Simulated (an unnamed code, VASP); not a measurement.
# LiH in two plane-wave programs, part 2 of 2

Wanted: the spread between two codes on one cell, functional and k mesh. The cell is taken from a series of runs on this material, whose earlier steps may have relaxed, scaled, displaced or heated it; both programs get it as it stands.

VASP 6.6.1 and the unnamed code.

So far: Starting point; the unnamed code: zone-centre phonons, LDA.

## Step 3: VASP: zone-centre phonons, LDA

Level of this step: LDA; plane waves and PAW (Li_sv, H) (VASP).

The same cell, functional (in two slightly different forms) and mesh now go to VASP, with its own data sets.

Lines of VASP's logs that name or quote its potential files are left out.

File INCAR:

```
SYSTEM = LiH
PREC = Accurate
ENCUT = 750
EDIFF = 1E-08
NELM = 120
ISMEAR = 0
SIGMA = 0.01
LREAL = .FALSE.
ALGO = Normal
GGA = PW92
NBANDS = 8
LORBIT = 11
LWAVE = .FALSE.
LCHARG = .FALSE.
ISIF = 2
IBRION = 8
LEPSILON = .TRUE.
LASPH = .TRUE.
GGA_COMPAT = .FALSE.
EFERMI = MIDGAP
KPAR = 2
```

File POSCAR:

```
LiH
1.0
    0.0000000000      1.9865098413      1.9865098413
    1.9865098413      0.0000000000      1.9865098413
    1.9865098413      1.9865098413      0.0000000000
Li H
1 1
Direct
    0.0000000000      0.0000000000      0.0000000000
    0.5000000000      0.5000000000      0.5000000000
```

File KPOINTS:

```
Automatic mesh
0
Gamma
12 12 12
0 0 0
```

Potentials, in the order of the species: Li_sv and H (LDA family, release 64).

On the command line:

```bash
$ mpirun -np 2 vasp_std
```

The program printed:

```text
[banner, memory and clock lines left out]
running    2 mpi-ranks, on    1 nodes
 distrk:  each k-point on    1 cores,    2 groups
 distr:  one band on    1 cores,    1 groups

 POSCAR found type information on POSCAR LiH
 POSCAR found :  2 types and       2 ions
|                                                                             |
|               ----> ADVICE to this user running VASP <----                  |
|                                                                             |
|     You enforced a specific xc type in the INCAR file but a different       |
|     [... a line on the potential file left out ...]
|     I HOPE YOU KNOW WHAT YOU ARE DOING!                                     |
|                                                                             |

 LDA part: xc-table for (Slater(with rela. corr.)+PW92), standard interpolation
 POSCAR, INCAR and KPOINTS ok, starting setup
 FFT: planning ... GRIDC
 FFT: planning ... GRID_SOFT
 FFT: planning ... GRID
 WAVECAR not read
 entering main loop
       N       E                     dE             d eps       ncg     rms          rms(c)
DAV:   1    -0.227381557046E+01   -0.22738E+01   -0.18713E+03  1152   0.580E+02
DAV:   2    -0.668193482008E+01   -0.44081E+01   -0.44081E+01  1624   0.531E+01
DAV:   3    -0.673879684372E+01   -0.56862E-01   -0.56862E-01  1384   0.611E+00
DAV:   4    -0.673911157895E+01   -0.31474E-03   -0.31474E-03  1752   0.376E-01
DAV:   5    -0.673911331924E+01   -0.17403E-05   -0.17403E-05  1480   0.141E-02    0.283E+00
DAV:   6    -0.654742174990E+01    0.19169E+00   -0.17546E-01  1368   0.134E+00    0.139E+00
DAV:   7    -0.648293137957E+01    0.64490E-01   -0.20944E-01  1568   0.161E+00    0.203E-01
DAV:   8    -0.648364949850E+01   -0.71812E-03   -0.30983E-03  1264   0.412E-01    0.461E-02
DAV:   9    -0.648358282168E+01    0.66677E-04   -0.23651E-04  1712   0.654E-02    0.442E-03
DAV:  10    -0.648358248912E+01    0.33256E-06   -0.44167E-06  1296   0.174E-02    0.282E-03
DAV:  11    -0.648358253926E+01   -0.50136E-07   -0.83564E-08  1848   0.160E-03    0.331E-04
DAV:  12    -0.648358253676E+01    0.24963E-08   -0.24720E-09  1112   0.435E-04
   1 F= -.64835825E+01 E0= -.64835825E+01  d E =0.000000E+00
 Linear response reoptimize wavefunctions to high precision
DAV:   1    -0.648358253713E+01   -0.37150E-09   -0.24884E-09  1696   0.212E-04
DAV:   2    -0.648358253713E+01   -0.38085E-11   -0.38556E-11   760   0.582E-05
 Linear response G [H, r] |phi>, progress :
  Direction:   1
       N       E                     dE             d eps       ncg     rms
RMM:   1    -0.846133130751E+01   -0.84613E+01    0.58513E+02  1476   0.209E+02
RMM:   2    -0.128822171265E+02   -0.44209E+01   -0.51144E+00  2511   0.137E+01
RMM:   3    -0.130323680951E+02   -0.15015E+00   -0.55284E-01  2689   0.301E+00
RMM:   4    -0.130404254926E+02   -0.80574E-02   -0.12618E-02  2630   0.489E-01
RMM:   5    -0.130408246069E+02   -0.39911E-03   -0.60013E-04  2623   0.113E-01
RMM:   6    -0.130408437540E+02   -0.19147E-04   -0.75402E-05  2592   0.327E-02
RMM:   7    -0.130408461768E+02   -0.24227E-05   -0.43988E-06  2665   0.966E-03
RMM:   8    -0.130408463100E+02   -0.13327E-06   -0.85692E-07  2657   0.326E-03
RMM:   9    -0.130408463367E+02   -0.26645E-07   -0.12499E-05  2576   0.129E-03
RMM:  10    -0.130408463302E+02    0.64736E-08   -0.14124E-05  2447   0.550E-04
RMM:  11    -0.130408463059E+02    0.24350E-07   -0.67236E-06  2234   0.266E-04
RMM:  12    -0.130408462950E+02    0.10883E-07   -0.19483E-06  1975   0.160E-04
RMM:  13    -0.130408462611E+02    0.33884E-07    0.18334E-07  1771   0.118E-04
RMM:  14    -0.130408462611E+02    0.39062E-11    0.29654E-07  1614   0.102E-04
RMM:  15    -0.130408462611E+02   -0.61885E-10   -0.10666E-06  1465   0.952E-05
RMM:  16    -0.130408462612E+02   -0.48708E-10   -0.29545E-08  1356   0.938E-05
 Linear response G [H, r] |phi>, progress :
  Direction:   2
       N       E                     dE             d eps       ncg     rms
RMM:   1    -0.693524721045E+01   -0.69352E+01    0.87137E+02  1431   0.260E+02
RMM:   2    -0.110491147650E+02   -0.41139E+01   -0.61827E+00  2480   0.149E+01
RMM:   3    -0.111771451475E+02   -0.12803E+00   -0.56889E-01  2684   0.323E+00
RMM:   4    -0.111858738582E+02   -0.87287E-02   -0.14776E-02  2634   0.504E-01
RMM:   5    -0.111863394484E+02   -0.46559E-03   -0.14232E-03  2651   0.138E-01
RMM:   6    -0.111863687276E+02   -0.29279E-04   -0.90305E-05  2620   0.358E-02
RMM:   7    -0.111863715956E+02   -0.28680E-05   -0.66742E-06  2705   0.117E-02
RMM:   8    -0.111863717560E+02   -0.16043E-06   -0.26619E-07  2650   0.363E-03
RMM:   9    -0.111863717624E+02   -0.63565E-08   -0.59619E-06  2590   0.147E-03
RMM:  10    -0.111863717734E+02   -0.11007E-07   -0.49748E-06  2458   0.574E-04
RMM:  11    -0.111863717558E+02    0.17565E-07   -0.24635E-06  2231   0.267E-04
[...]
RMM:   9    -0.102525068273E+00    0.15720E-08   -0.13708E-05  2368   0.317E-04
RMM:  10    -0.102525065990E+00    0.22825E-08   -0.10058E-05  2053   0.126E-04
RMM:  11    -0.102525051085E+00    0.14905E-07   -0.38087E-06  1751   0.549E-05
RMM:  12    -0.102525041477E+00    0.96084E-08   -0.10814E-06  1519   0.311E-05
RMM:  13    -0.102525035189E+00    0.62881E-08   -0.10464E-07  1392   0.235E-05
[...]
Linear response to external field, progress :
  Direction:   1
       N       E                     dE             d eps       ncg     rms          rms(c)
RMM:   1    -0.154398713527E+00   -0.15440E+00   -0.34285E-01  5811   0.337E+00
RMM:   2    -0.171023923321E+00   -0.16625E-01   -0.77579E-03  5661   0.697E-01    0.516E-01
RMM:   3    -0.172062371690E+00   -0.10384E-02   -0.34316E-03  5716   0.339E-01    0.304E-01
RMM:   4    -0.183740458382E+00   -0.11678E-01   -0.20966E-03  5386   0.263E-01    0.192E-02
RMM:   5    -0.184677996793E+00   -0.93754E-03   -0.25048E-04  5966   0.788E-02    0.750E-03
RMM:   6    -0.184648519552E+00    0.29477E-04   -0.21278E-05  5930   0.190E-02    0.135E-03
RMM:   7    -0.184626762723E+00    0.21757E-04   -0.13496E-05  6130   0.564E-03    0.322E-04
RMM:   8    -0.184621141481E+00    0.56212E-05   -0.12690E-05  6216   0.191E-03    0.628E-05
RMM:   9    -0.184618341309E+00    0.28002E-05   -0.18636E-05  6192   0.684E-04    0.199E-05
RMM:  10    -0.184618865972E+00   -0.52466E-06   -0.12853E-05  5321   0.219E-04    0.261E-06
 change of polarisation eV/A/(eV/A) component  1 :     0.337    -0.058    -0.041
 dielectric tensor                  component  1 :     4.888    -0.666    -0.477
 Linear response to external field, progress :
  Direction:   2
       N       E                     dE             d eps       ncg     rms          rms(c)
RMM:   1    -0.154398713709E+00   -0.15440E+00   -0.34285E-01  5830   0.337E+00
RMM:   2    -0.171023915122E+00   -0.16625E-01   -0.77579E-03  5680   0.697E-01    0.516E-01
RMM:   3    -0.172062369841E+00   -0.10385E-02   -0.34316E-03  5745   0.339E-01    0.304E-01
RMM:   4    -0.183740485509E+00   -0.11678E-01   -0.20964E-03  5423   0.263E-01    0.192E-02
RMM:   5    -0.184678166887E+00   -0.93768E-03   -0.25041E-04  6000   0.787E-02    0.750E-03
RMM:   6    -0.184648406474E+00    0.29760E-04   -0.21085E-05  5940   0.190E-02    0.135E-03
RMM:   7    -0.184626942745E+00    0.21464E-04   -0.97896E-06  6164   0.561E-03    0.318E-04
RMM:   8    -0.184620915944E+00    0.60268E-05   -0.35014E-05  6239   0.196E-03    0.615E-05
RMM:   9    -0.184618452917E+00    0.24630E-05   -0.22759E-05  6208   0.711E-04    0.213E-05
RMM:  10    -0.184618906360E+00   -0.45344E-06   -0.22262E-05  5397   0.244E-04    0.490E-06
 change of polarisation eV/A/(eV/A) component  2 :    -0.036     0.337    -0.002
 dielectric tensor                  component  2 :    -0.415     4.888    -0.024
 Linear response to external field, progress :
  Direction:   3
       N       E                     dE             d eps       ncg     rms          rms(c)
RMM:   1    -0.154398713761E+00   -0.15440E+00   -0.34285E-01  5831   0.337E+00
RMM:   2    -0.171023915232E+00   -0.16625E-01   -0.77579E-03  5683   0.697E-01    0.516E-01
RMM:   3    -0.172062370534E+00   -0.10385E-02   -0.34316E-03  5742   0.339E-01    0.304E-01
RMM:   4    -0.183740486249E+00   -0.11678E-01   -0.20964E-03  5419   0.263E-01    0.192E-02
RMM:   5    -0.184678190235E+00   -0.93770E-03   -0.25043E-04  5995   0.787E-02    0.750E-03
RMM:   6    -0.184648369926E+00    0.29820E-04   -0.21740E-05  5928   0.190E-02    0.135E-03
RMM:   7    -0.184627019474E+00    0.21350E-04   -0.24636E-05  6146   0.563E-03    0.320E-04
RMM:   8    -0.184621059940E+00    0.59595E-05   -0.26284E-05  6216   0.196E-03    0.636E-05
RMM:   9    -0.184618368781E+00    0.26912E-05   -0.17193E-05  6219   0.712E-04    0.226E-05
RMM:  10    -0.184618924449E+00   -0.55567E-06   -0.13308E-05  5403   0.218E-04    0.289E-06
 change of polarisation eV/A/(eV/A) component  3 :    -0.006    -0.020     0.337
 dielectric tensor                  component  3 :    -0.067    -0.236     4.888
 Linear response DOF=           2
 Linear response progress:
  Degree of freedom:   1/  2
       N       E                     dE             d eps       ncg     rms          rms(c)
RMM:   1    -0.167646928264E+00   -0.16765E+00    0.52335E+00  3247   0.222E+01
RMM:   2    -0.175020756403E+00   -0.73738E-02   -0.15499E-02  4530   0.120E+00    0.578E-02
RMM:   3    -0.175071431217E+00   -0.50675E-04   -0.95696E-04  5445   0.236E-01    0.283E-02
RMM:   4    -0.175033007051E+00    0.38424E-04   -0.11531E-04  5554   0.758E-02    0.529E-03
RMM:   5    -0.175031696957E+00    0.13101E-05   -0.38164E-06  5819   0.141E-02    0.861E-04
RMM:   6    -0.175042198241E+00   -0.10501E-04   -0.32808E-07  5764   0.332E-03    0.531E-04
RMM:   7    -0.175051324987E+00   -0.91267E-05    0.15796E-08  5589   0.108E-03    0.170E-04
RMM:   8    -0.175050563184E+00    0.76180E-06   -0.53909E-08  5872   0.404E-04    0.388E-05
RMM:   9    -0.175050062093E+00    0.50109E-06   -0.85465E-08  6055   0.149E-04    0.488E-06
RMM:  10    -0.175050085309E+00   -0.23216E-07   -0.19356E-08  6456   0.661E-05    0.386E-06
RMM:  11    -0.175050135484E+00   -0.50175E-07   -0.83131E-09  6137   0.321E-05    0.368E-07
RMM:  12    -0.175050141255E+00   -0.57714E-08   -0.10156E-08  5641   0.207E-05    0.165E-07
 first order change of Fermi-energy   0.46807E-03
 force on displaced ion       1 direction 1 :  -1.172   0.000   0.000
 Born effective charge ion    1 direction 1 :   1.030   0.000   0.000
 Linear response progress:
  Degree of freedom:   2/  2
       N       E                     dE             d eps       ncg     rms          rms(c)
RMM:   1    -0.153884638050E-01   -0.15388E-01   -0.59838E-03  5656   0.569E-01
RMM:   2    -0.157187102164E-01   -0.33025E-03   -0.44896E-04  5343   0.932E-02    0.985E-02
RMM:   3    -0.161623731988E-01   -0.44366E-03   -0.59172E-05  5220   0.359E-02    0.574E-02
RMM:   4    -0.171127312144E-01   -0.95036E-03   -0.35845E-05  4906   0.332E-02    0.167E-03
RMM:   5    -0.171252836588E-01   -0.12552E-04   -0.16865E-06  5640   0.672E-03    0.897E-04
RMM:   6    -0.171211956607E-01    0.40880E-05   -0.13740E-07  5682   0.163E-03    0.753E-05
RMM:   7    -0.171220291814E-01   -0.83352E-06   -0.66936E-09  5939   0.406E-04    0.604E-05
RMM:   8    -0.171212095604E-01    0.81962E-06   -0.34719E-08  5994   0.122E-04    0.627E-06
RMM:   9    -0.171211795261E-01    0.30034E-07   -0.50714E-08  6141   0.391E-05    0.410E-06
RMM:  10    -0.171211028999E-01    0.76626E-07   -0.41822E-08  6049   0.154E-05    0.266E-07
RMM:  11    -0.171211060728E-01   -0.31729E-08   -0.16761E-08  5589   0.698E-06    0.222E-07
 first order change of Fermi-energy  -0.11013E-02
 force on displaced ion       2 direction 1 :  -1.162   0.000   0.000
 Born effective charge ion    2 direction 1 :  -1.030   0.000   0.000
 Born effective charges drift removed
 Linear response finished
```

OUTCAR, selected parts (step 3):

```text
ion  position               nearest neighbor table
   1  0.000  0.000  0.000-
   2  0.500  0.500  0.500-

  LATTYP: Found a face centered cubic cell.
 ALAT       =     3.9730196826

 Subroutine GETGRP returns: Found 48 space group operations
 (whereof 48 operations were pure point group operations)

The static configuration has the point symmetry O_h .

 Found     72 irreducible k-points:

   k-points           NKPTS =     72   k-points in BZ     NKDIM =     72   number of bands    NBANDS=      8

   dimension x,y,z NGX =    28 NGY =   28 NGZ =   28
   dimension x,y,z NGXF=    56 NGYF=   56 NGZF=   56

   ENCUT  =  750.0 eV  55.12 Ry    7.42 a.u.   6.27  6.27  6.27*2*pi/ulx,y,z

   NELECT =       4.0000    total number of electrons

 k-points in reciprocal lattice and weights: Automatic mesh
   0.00000000  0.00000000  0.00000000       0.001
   0.08333333  0.00000000  0.00000000       0.005
   0.16666667  0.00000000  0.00000000       0.005
   0.25000000  0.00000000  0.00000000       0.005
   0.33333333  0.00000000  0.00000000       0.005
   0.41666667  0.00000000  0.00000000       0.005
   0.50000000  0.00000000  0.00000000       0.002
   0.08333333  0.08333333  0.00000000       0.003
   0.16666667  0.08333333  0.00000000       0.014
[...]
-0.33333333  0.50000000  0.16666667       0.007
  -0.25000000  0.50000000  0.25000000       0.003

 average (electrostatic) potential at core
       1 -65.8879       2 -33.4963

  Total       -0.1946882     -0.1946882     -0.1946882      0.0000000     -0.0000000      0.0000000
  in kB      -19.8951834    -19.8951834    -19.8951834      0.0000000     -0.0000000      0.0000000
  external PRESSURE =     -19.8951834 kB  Pullay stress =       0.0000000 kB

  energy-cutoff  :      750.00
  volume of cell :       15.68
      direct lattice vectors                 reciprocal lattice vectors
     0.000000000  1.986509841  1.986509841    -0.251697721  0.251697721  0.251697721
     1.986509841  0.000000000  1.986509841     0.251697721 -0.251697721  0.251697721
     1.986509841  1.986509841  0.000000000     0.251697721  0.251697721 -0.251697721

 POSITION                                       TOTAL-FORCE (eV/Angst)
 -----------------------------------------------------------------------------------
      0.00000      0.00000      0.00000         0.000000      0.000000     -0.000000
      1.98651      1.98651      1.98651         0.000000     -0.000000      0.000000
 -----------------------------------------------------------------------------------
    total drift:                                0.000000      0.000000      0.000000

 MACROSCOPIC STATIC DIELECTRIC TENSOR (including local field effects in DFT)
 ------------------------------------------------------
           4.887772     0.000000    -0.000000
           0.000000     4.887772     0.000000
           0.000000     0.000000     4.887772
 ------------------------------------------------------

 PIEZOELECTRIC TENSOR (including local field effects)  for field in x, y, z        (C/m^2)
          XX          YY          ZZ          XY          YZ          ZX
  --------------------------------------------------------------------------------
  x     0.00000     0.00000     0.00000     0.00000     0.00000     0.00000
  y     0.00000     0.00000     0.00000     0.00000     0.00000     0.00000
  z     0.00000     0.00000     0.00000     0.00000     0.00000     0.00000

 BORN EFFECTIVE CHARGES (including local field effects) (in |e|, cummulative output)
 ---------------------------------------------------------------------------------
 ion    1
    1     1.02987    -0.00000    -0.00000
    2    -0.00000     1.02987    -0.00000
    3    -0.00000    -0.00000     1.02987
 ion    2
    1    -1.02987     0.00000     0.00000
    2     0.00000    -1.02987     0.00000
    3     0.00000     0.00000    -1.02987

 Eigenvectors and eigenvalues of the dynamical matrix
 ----------------------------------------------------

   1 f  =   18.026764 THz   113.265497 2PiTHz  601.308114 cm-1    74.552671 meV
             X         Y         Z           dx          dy          dz
      0.000000  0.000000  0.000000     0.000000    0.000000   -0.354575
      1.986510  1.986510  1.986510     0.000000    0.000000    0.935028

   2 f  =   18.026764 THz   113.265497 2PiTHz  601.308114 cm-1    74.552671 meV
             X         Y         Z           dx          dy          dz
      0.000000  0.000000  0.000000    -0.250722   -0.250722   -0.000000
      1.986510  1.986510  1.986510     0.661164    0.661164   -0.000000

   3 f  =   18.026764 THz   113.265497 2PiTHz  601.308114 cm-1    74.552671 meV
             X         Y         Z           dx          dy          dz
      0.000000  0.000000  0.000000    -0.250722    0.250722    0.000000
      1.986510  1.986510  1.986510     0.661164   -0.661164    0.000000

   4 f/i=    0.023942 THz     0.150435 2PiTHz    0.798635 cm-1     0.099018 meV
             X         Y         Z           dx          dy          dz
      0.000000  0.000000  0.000000     0.009815   -0.393875   -0.847964
      1.986510  1.986510  1.986510     0.003722   -0.149362   -0.321559

   5 f/i=    0.023942 THz     0.150435 2PiTHz    0.798635 cm-1     0.099018 meV
             X         Y         Z           dx          dy          dz
      0.000000  0.000000  0.000000    -0.028984    0.847475   -0.393983
      1.986510  1.986510  1.986510    -0.010991    0.321374   -0.149404

   6 f/i=    0.023942 THz     0.150435 2PiTHz    0.798635 cm-1     0.099018 meV
             X         Y         Z           dx          dy          dz
      0.000000  0.000000  0.000000     0.934527    0.030421   -0.003314
      1.986510  1.986510  1.986510     0.354385    0.011536   -0.001257

 MACROSCOPIC STATIC DIELECTRIC TENSOR IONIC CONTRIBUTION
 ------------------------------------------------------
          10.488151     0.000000     0.000000
           0.000000    10.488151     0.000000
           0.000000     0.000000    10.488151
 ------------------------------------------------------

 ELASTIC MODULI CONTR FROM IONIC RELAXATION (kBar)
 Direction    XX          YY          ZZ          XY          YZ          ZX
 --------------------------------------------------------------------------------
 XX           0.0000      0.0000      0.0000      0.0000      0.0000      0.0000
 YY           0.0000      0.0000      0.0000      0.0000      0.0000      0.0000
 ZZ           0.0000      0.0000      0.0000      0.0000      0.0000      0.0000
 XY           0.0000      0.0000      0.0000      0.0000      0.0000      0.0000
 YZ           0.0000      0.0000      0.0000      0.0000      0.0000      0.0000
 ZX           0.0000      0.0000      0.0000      0.0000      0.0000      0.0000
 --------------------------------------------------------------------------------

 PIEZOELECTRIC TENSOR IONIC CONTR  for field in x, y, z        (C/m^2)
          XX          YY          ZZ          XY          YZ          ZX
  --------------------------------------------------------------------------------
  x     0.00000     0.00000     0.00000     0.00000     0.00000     0.00000
  y     0.00000     0.00000     0.00000     0.00000     0.00000     0.00000
  z     0.00000     0.00000     0.00000     0.00000     0.00000     0.00000
```

## Step 4: Comparison

Known differences besides the potentials themselves: fixed occupations in the unnamed code, narrow Gaussian smearing in VASP; VASP's run holds the zone centre alone; VASP's response is taken on the typed mesh, the unnamed code refines its own for the field response alone; the cutoff is 420 eV in the unnamed code and 750 eV in VASP; VASP's log shows a relativistic correction to its local exchange, the unnamed code's none. Total energies have different zeros and are not compared.

The two programs side by side:

```csv
quantity,unnamed code,VASP,difference
ε∞ xx,4.86,4.89,-0.54 %
ε∞ yy,4.86,4.89,-0.54 %
ε∞ zz,4.86,4.89,-0.54 %
Born charge of Li1 (mean of the diagonal) (e),1.03,1.03,0.00
Born charge of H2 (mean of the diagonal) (e),-1.03,-1.03,0.00
optical mode 1 to 3 (cm⁻¹),600.6,601.3,-0.12 %
```

Modes are paired by rising frequency, not by their patterns, so a pair may set unlike modes beside each other; they are those without the splitting of longitudinal modes.

## Step 5: Results

| Property | Result |
| --- | --- |
| r.m.s. difference of the optical zone-centre modes, each program's sorted by frequency (zone-centre phonons, LDA) | 0.74 cm⁻¹ |
| difference in ε∞ xx (zone-centre phonons, LDA) | -0.5 % |

What this shows: The r.m.s. difference of the optical zone-centre modes, each program's sorted by frequency is 0.74 cm⁻¹ (zone-centre phonons, LDA). Among the rows given in per cent, the largest difference of the zone-centre phonons, LDA pair is in ε∞ xx, -0.5 %. How closely two codes agree says nothing of how well the functional describes the real material.

[Lines on the potential files, build, host, timing and source positions are cut from VASP's logs without a mark.]

[Logs are printed without paths, hosts, clocks, repeated set-up lines and the standing remarks that a program may print on its own settings, such as how far it seeks lower states.]

[Hosts, paths, dates, database ids (printed as entryN), source tags and the programs' standing remarks are cut or masked in the printed files.]

[VASP runs that did not converge can be left out without a line of their own.]
